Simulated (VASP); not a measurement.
# LaS (P4/nmm) in VASP: single point with PBEsol

Aim: the single point of LaS with PBEsol.

Everything below comes from runs of VASP 6.6.1. Logs are shortened: lines on timing, memory, paths and dates and some standing lists are left out, and cuts for length are marked.

### Step 1. The cell of the first run

It takes space group P4/nmm (No. 129, tetragonal). Conventional cell: a = 4.076 Å, b = 4.076 Å, c = 10.600 Å, α = 90.00°, β = 90.00°, γ = 90.00°. Within 3.9 Å of La (site symmetry 4mm) lie 5 S at 2.90 to 2.93 Å and 4 La at 3.87 Å. Within 3.8 Å of S (site symmetry 4mm) lie 5 La at 2.90 to 2.93 Å.

### Step 2. Single point, PBEsol

INCAR

```
SYSTEM = LaS
PREC = Accurate
ENCUT = 520
EDIFF = 1E-7
ISMEAR = 1
SIGMA = 0.15
LREAL = .FALSE.
LASPH = .TRUE.
NELM = 100
ALGO = Normal
ISIF = 2
LWAVE = .FALSE.
LCHARG = .FALSE.
GGA = PS
NBANDS = 25
```

KPOINTS

```
Automatic mesh
0
G
  6 6 2
  0 0 0
```

POSCAR

```
LaS
1.0
    4.0755040000      0.0000000000      0.0000000000
    0.0000000000      4.0755040000      0.0000000000
    0.0000000000      0.0000000000     10.6002600000
La S
2 2
Direct
    0.0000000000      0.5000000000      0.6215910000
    0.5000000000      0.0000000000      0.3784090000
    0.5000000000      0.0000000000      0.6545620000
    0.0000000000      0.5000000000      0.3454380000
```

Potentials or basis: VASP PAW PBE potentials, release 64 (La, S).

Command:

```
> cat potpaw_PBE.64/La/POTCAR potpaw_PBE.64/S/POTCAR > POTCAR
> mpirun -np 1 vasp_std > vasp.out
```

OUTCAR:

```text
SYSTEM = LaS
   PREC = Accurate
   ENCUT = 520
   EDIFF = 1E-7
   ISMEAR = 1
   LREAL = .FALSE.
   LASPH = .TRUE.
   NELM = 100
   ISIF = 2
   GGA = PS

 ion  position               nearest neighbor table
   1  0.000  0.500  0.622-   3 2.90   3 2.90   3 2.90   3 2.90   4 2.93
   2  0.500  0.000  0.378-   4 2.90   4 2.90   4 2.90   4 2.90   3 2.93
   3  0.500  0.000  0.655-   1 2.90   1 2.90   1 2.90   1 2.90   2 2.93
   4  0.000  0.500  0.345-   2 2.90   2 2.90   2 2.90   2 2.90   1 2.93

  LATTYP: Found a simple tetragonal cell.
 ALAT       =     4.0755040000
 C/A-ratio  =     2.6009691071

  Lattice vectors:

 A1 = (   4.0755040000,   0.0000000000,   0.0000000000)
 A2 = (   0.0000000000,   4.0755040000,   0.0000000000)
 A3 = (   0.0000000000,   0.0000000000,  10.6002600000)

Analysis of symmetry for initial positions (statically):
=====================================================================
 Subroutine PRICEL returns:
 Original cell was already a primitive cell.

 Routine SETGRP: Setting up the symmetry group for a
 simple tetragonal supercell.

 Subroutine GETGRP returns: Found 16 space group operations
 (whereof  8 operations were pure point group operations)
 out of a pool of 16 trial point group operations.

The static configuration has the point symmetry D_2d.
 The point group associated with its full space group is D_4h.

Analysis of symmetry for dynamics (positions and initial velocities):
=====================================================================
 Subroutine PRICEL returns:
 Original cell was already a primitive cell.

 Routine SETGRP: Setting up the symmetry group for a
 simple tetragonal supercell.

 Subroutine GETGRP returns: Found 16 space group operations
 (whereof  8 operations were pure point group operations)
 out of a pool of 16 trial point group operations.

The dynamic configuration has the point symmetry D_2d.
 The point group associated with its full space group is D_4h.

 Subroutine INISYM returns: Found 16 space group operations
 (whereof  8 operations are pure point group operations),
 and found     1 'primitive' translations

----------------------------------------------------------------------------------------

                                     Primitive cell

  volume of cell :     176.0675

  direct lattice vectors                    reciprocal lattice vectors
     4.075504000  0.000000000  0.000000000     0.245368426  0.000000000  0.000000000
     0.000000000  4.075504000  0.000000000     0.000000000  0.245368426  0.000000000
     0.000000000  0.000000000 10.600260000     0.000000000  0.000000000  0.094337309

  length of vectors
     4.075504000  4.075504000 10.600260000     0.245368426  0.245368426  0.094337309

  position of ions in fractional coordinates (direct lattice)
     0.000000000  0.500000000  0.621591000
     0.500000000  0.000000000  0.378409000
     0.500000000  0.000000000  0.654562000
     0.000000000  0.500000000  0.345438000

  ion indices of the primitive-cell ions
   primitive index   ion index
                 1           1
                 2           2
                 3           3
                 4           4

----------------------------------------------------------------------------------------

 KPOINTS: Automatic mesh

Automatic generation of k-mesh.
 Grid dimensions read from file:
 generate k-points for:    6    6    2

 Generating k-lattice:

  Cartesian coordinates                     Fractional coordinates (reciprocal lattice)
     0.040894738  0.000000000  0.000000000     0.166666667  0.000000000  0.000000000
     0.000000000  0.040894738  0.000000000     0.000000000  0.166666667  0.000000000
     0.000000000  0.000000000  0.047168654     0.000000000  0.000000000  0.500000000

  Length of vectors
     0.040894738  0.040894738  0.047168654

  Shift w.r.t. Gamma in fractional coordinates (k-lattice)
     0.000000000  0.000000000  0.000000000

 Subroutine IBZKPT returns following result:
 ===========================================

 Found     20 irreducible k-points:

 Following reciprocal coordinates:
            Coordinates               Weight
  0.000000  0.000000  0.000000      1.000000
  0.166667  0.000000  0.000000      4.000000
  0.333333  0.000000  0.000000      4.000000
  0.500000  0.000000  0.000000      2.000000
  0.166667  0.166667  0.000000      4.000000
  0.333333  0.166667  0.000000      8.000000
[... 12 lines left out ...]
  0.500000  0.333333  0.500000      4.000000
  0.500000  0.500000  0.500000      1.000000
   k-points           NKPTS =     20   k-points in BZ     NKDIM =     20   number of bands    NBANDS=     25
   number of dos      NEDOS =    301   number of ions     NIONS =      4
   total plane-waves  NPLWV =  72000
   dimension x,y,z NGX =    30 NGY =   30 NGZ =   80
   dimension x,y,z NGXF=    60 NGYF=   60 NGZF=  160
   ions per type =               2   2
   NGX,Y,Z   is equivalent  to a cutoff of  12.24, 12.24, 12.55 a.u.
   NGXF,Y,Z  is equivalent  to a cutoff of  24.47, 24.47, 25.09 a.u.
 SYSTEM =  LaS
   PREC   = accura    normal or accurate (medium, high low for compatibility)
   ISTART =      0    job   : 0-new  1-cont  2-samecut
   ICHARG =      2    charge: 1-file 2-atom 10-const
   ISPIN  =      1    spin polarized calculation?
   LNONCOLLINEAR =      F non collinear calculations
   LSORBIT =      F    spin-orbit coupling
   LASPH  =      T    aspherical Exc in radial PAW
   ENCUT  =  520.0 eV  38.22 Ry    6.18 a.u.   7.58  7.58 19.71*2*pi/ulx,y,z
   NELM   =    100;   NELMIN=  2; NELMDL= -5     # of ELM steps
   EDIFF  = 0.1E-06   stopping-criterion for ELM
   LREAL  =      F    real-space projection
   EDIFFG = 0.1E-05   stopping-criterion for IOM
   NSW    =      0    number of steps for IOM
   IBRION =     -1    ionic relax: 0-MD 1-quasi-New 2-CG
   NFREE  =      0    steps in history (QN), initial steepest desc. (CG)
   ISIF   =      2    stress and relaxation
   ISYM   =      2    0-nonsym 1-usesym 2-fastsym
   POTIM  = 0.5000    time-step for ionic-motion
   TEBEG  =    0.0;   TEEND  =   0.0 temperature during run
   PSTRESS=    0.0 pullay stress
   NELECT =      34.0000    total number of electrons
   NUPDOWN=      -1.0000    fix difference up-down
   EMIN   =  10.00;   EMAX   =-10.00  energy-range for DOS
   EFERMI =   0.00;   METHOD = LEGACY
   ISMEAR =     1;   SIGMA  =   0.15  broadening in eV -4-tet -1-fermi 0-gaus
   EFERMI_NEDOS =   21; number of points for ismear=-14 and -15
   IALGO  =     38    algorithm
   IMIX   =      4    mixing-type and parameters
     AMIX     =   0.40;   BMIX     =  1.00
     AMIX_MAG =   1.60;   BMIX_MAG =  1.00
  volume/ion in A,a.u.               =      44.02       297.04
  Fermi-wavevector in a.u.,A,eV,Ry     =   0.946255  1.788162 12.182631  0.895398
  Thomas-Fermi vector in A             =   2.074235
   LORBIT       =      0    0 simple, 1 ext, 2 COOP (PROOUT), +10 PAW based schemes
   GGA     = PS    functional components
   LHFCALC =     F    Hartree Fock is set to
   AEXX    =    0.0000 exact exchange contribution
   IVDW    =     0    specifies the selected vdW correction
   LEPSILON=     F    determine dielectric tensor
   LRPA    =     F    only Hartree local field effects (RPA)
 non-spin polarized calculation
 Methfessel and Paxton  Order N= 1 SIGMA  =   0.15
  energy-cutoff  :      520.00
  volume of cell :      176.07
 maximum number of plane-waves:      4776
   NGX = 15   NGY = 15   NGZ = 39

 number of electron      34.0000000 magnetization

 Free energy of the ion-electron system (eV)
  ---------------------------------------------------
  ext. energy  EPLUGINS =         0.00000000
  ---------------------------------------------------
  free energy    TOTEN  =       -27.02006004 eV

  energy without entropy =      -27.02130130  energy(sigma->0) =      -27.02047380

 E-fermi :   4.0259     XC(G=0):  -6.7202

 val. band max:        3.9573416419   @ k =   0.3333   0.3333   0.5000
 cond. band min:       4.1058974224   @ k =   0.1667   0.0000   0.0000
 fundamental gap:      0.1485557804
 Fermi energy:         4.0259346549

 k-point     1 :       0.0000    0.0000    0.0000
  band No.  band energies     occupation
      1     -29.1947      2.00000
      2     -29.0934      2.00000
      3     -13.2874      2.00000
      4     -12.9281      2.00000
      5     -12.9024      2.00000
      6     -12.9024      2.00000
[... 17 lines left out ...]
     24       5.5790     -0.00000
     25       5.6301     -0.00000

 k-point     2 :       0.1667    0.0000    0.0000
  band No.  band energies     occupation
      1     -29.1802      2.00000
      2     -29.0922      2.00000
      3     -13.3231      2.00000
      4     -13.2713      2.00000
      5     -12.8651      2.00000
      6     -12.8285      2.00000
[... 17 lines left out ...]
     24       5.6042     -0.00000
     25       5.6835     -0.00000

 k-point     3 :       0.3333    0.0000    0.0000
  band No.  band energies     occupation
      1     -29.1460      2.00000
      2     -29.0949      2.00000
      3     -13.6296      2.00000
      4     -13.5648      2.00000
      5     -12.9138      2.00000
      6     -12.7763      2.00000
[... 17 lines left out ...]
     24       5.7170     -0.00000
     25       5.7360     -0.00000

 k-point     4 :       0.5000    0.0000    0.0000
  band No.  band energies     occupation
      1     -29.1126      2.00000
      2     -29.1126      2.00000
      3     -13.7495      2.00000
      4     -13.7495      2.00000
      5     -12.8247      2.00000
      6     -12.8247      2.00000
[... 17 lines left out ...]
     24       5.5295     -0.00000
     25       5.7549     -0.00000
[... 365 lines left out ...]
 k-point    18 :       0.3333    0.3333    0.5000
  band No.  band energies     occupation
      1     -29.1115      2.00000
      2     -29.0858      2.00000
      3     -13.4618      2.00000
      4     -13.3205      2.00000
      5     -13.2508      2.00000
      6     -12.9263      2.00000
[... 17 lines left out ...]
     24       5.6132     -0.00000
     25       5.6668     -0.00000

 k-point    19 :       0.5000    0.3333    0.5000
  band No.  band energies     occupation
      1     -29.0914      2.00000
      2     -29.0914      2.00000
      3     -13.4416      2.00000
      4     -13.4416      2.00000
      5     -13.0496      2.00000
      6     -13.0496      2.00000
[... 17 lines left out ...]
     24       5.6596     -0.00000
     25       5.7148     -0.00000

 k-point    20 :       0.5000    0.5000    0.5000
  band No.  band energies     occupation
      1     -29.0843      2.00000
      2     -29.0843      2.00000
      3     -13.3602      2.00000
      4     -13.3602      2.00000
      5     -13.0074      2.00000
      6     -13.0074      2.00000
[... 17 lines left out ...]
     24       5.6893     -0.00000
     25       5.7259     -0.00000

------------------------ aborting loop because EDIFF is reached ----------------------------------------

  FORCE on cell =-STRESS in cart. coord.  units (eV):
  Direction    XX          YY          ZZ          XY          YZ          ZX
  --------------------------------------------------------------------------------------
  -------------------------------------------------------------------------------------
  Total       -2.0443240     -2.0443240     -1.0238878      0.0000000      0.0000000     -0.0000000
  in kB      -18.6029207    -18.6029207     -9.3171653      0.0000000      0.0000000     -0.0000000
  external PRESSURE =     -15.5076689 kB  Pullay stress =       0.0000000 kB

 VOLUME and BASIS-vectors are now :
 -----------------------------------------------------------------------------
  energy-cutoff  :      520.00
  volume of cell :      176.07
      direct lattice vectors                 reciprocal lattice vectors
     4.075504000  0.000000000  0.000000000     0.245368426  0.000000000  0.000000000
     0.000000000  4.075504000  0.000000000     0.000000000  0.245368426  0.000000000
     0.000000000  0.000000000 10.600260000     0.000000000  0.000000000  0.094337309

 POSITION                                       TOTAL-FORCE (eV/Angst)
 -----------------------------------------------------------------------------------
      0.00000      2.03775      6.58903         0.000000      0.000000     -0.140279
      2.03775      0.00000      4.01123        -0.000000      0.000000      0.140279
      2.03775      0.00000      6.93853        -0.000000      0.000000     -0.188888
      0.00000      2.03775      3.66173        -0.000000      0.000000      0.188888
 -----------------------------------------------------------------------------------
    total drift:                                0.000000      0.000000      0.000000

  FREE ENERGIE OF THE ION-ELECTRON SYSTEM (eV)
  ---------------------------------------------------
  free  energy   TOTEN  =       -27.0200600431 eV

  energy  without entropy=      -27.0213013039  energy(sigma->0) =      -27.02047380
```

It took 61 s on 1 thread of Intel Xeon 6975P-C (Granite Rapids), shared host; peak memory 0.31 GiB.

Results:

| Item | Value |
| --- | --- |
| Free energy | -27.0201 eV |
| Pressure | -1.6 GPa |
| Largest force | 0.189 eV/Å |
| Band gap on the k mesh | zero (bands 17 and 18 overlap by 1.93 eV) |

Forces on the atoms (eV/Å):
```
La   0.000  0.000 -0.140
La   0.000  0.000  0.140
S    0.000  0.000 -0.189
S    0.000  0.000  0.189
```

Caveat: the PAW data sets were made with another functional, which shifts forces and pressure a little; spin-orbit coupling is left out, which moves the levels of the heavy elements.

The gap in the log of VASP goes by the Fermi energy; the results here count the filled bands.